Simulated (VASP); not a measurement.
Input of a VASP 6.6.1 run:

The input POSCAR:

```
ThSiAu
1.0
    4.2600000000      0.0000000000      0.0000000000
   -2.1300000000      3.6892682201      0.0000000000
    0.0000000000      0.0000000000      4.1640000000
Th Si Au
1 1 1
Direct
    0.0000000000      0.0000000000      1.0000000000
    0.3333333134      0.6666666269      0.5000000000
    0.6666666567      0.3333333134      1.5000000000
```

File INCAR.step1:

```
ALGO     = Normal         # electronic algorithm
EDIFF    = 1E-4           # SCF threshold, eV
ENCUT    = 520            # plane-wave cutoff, eV
GGA      = PE             # functional
ISMEAR   = -1             # smearing method
LASPH    = True           # aspherical terms in the spheres
LCHARG   = False          # write CHGCAR
LREAL    = False          # projectors in reciprocal space
LWAVE    = True           # write WAVECAR
NBANDS   = 20             # bands
NELM     = 100            # most SCF steps
PREC     = Accurate       # precision mode
SIGMA    = 0.05           # smearing width, eV
```

INCAR.step2

```
ALGO     = Normal         # electronic algorithm
EDIFF    = 1E-6           # SCF threshold, eV
ENCUT    = 520            # plane-wave cutoff, eV
ISIF     = 2              # what is computed and relaxed
ISMEAR   = -1             # smearing method
ISTART   = 1            
LASPH    = True           # aspherical terms in the spheres
LCHARG   = True           # write CHGCAR
LELF     = True           # ELF
LMIXTAU  = True         
LREAL    = False          # projectors in reciprocal space
LVHAR    = True         
LWAVE    = False          # write WAVECAR
METAGGA  = R2SCAN         # meta-GGA
NBANDS   = 20             # bands
NELM     = 100            # most SCF steps
PREC     = Accurate       # precision mode
SIGMA    = 0.05           # smearing width, eV
```

Contents of KPOINTS:

```
k-points
0
Gamma
  6 6 6
```

Potentials or basis: VASP PAW PBE potentials, release 64 (Th, Si, Au).

The run is started by

```bash
$ cat potpaw_PBE.64/Th/POTCAR potpaw_PBE.64/Si/POTCAR potpaw_PBE.64/Au/POTCAR > POTCAR
$ cp INCAR.step1 INCAR
$ mpirun -np 1 vasp_std > vasp.out
$ cp INCAR.step2 INCAR
$ mpirun -np 1 vasp_std > vasp.out
```

Task: Predict the band gap on the k mesh.

Result: None (metal or under the smearing width).

Task: Estimate the pressure.

Result: 2.7 GPa.

Stress tensor (GPa, compression positive):
```
2.91 0.00 0.00
0.00 2.91 0.00
0.00 0.00 2.26
```

Caveat: the PAW data sets were made with another functional, which shifts forces and pressure a little; spin-orbit coupling is left out, which moves the levels of the heavy elements.

Time and hardware: the r2SCAN single point behind this (3 atoms in its input) took 67 s (wall time) on one MPI rank of Intel Xeon 6975P-C (Granite Rapids). The host was shared, so the time is rough.
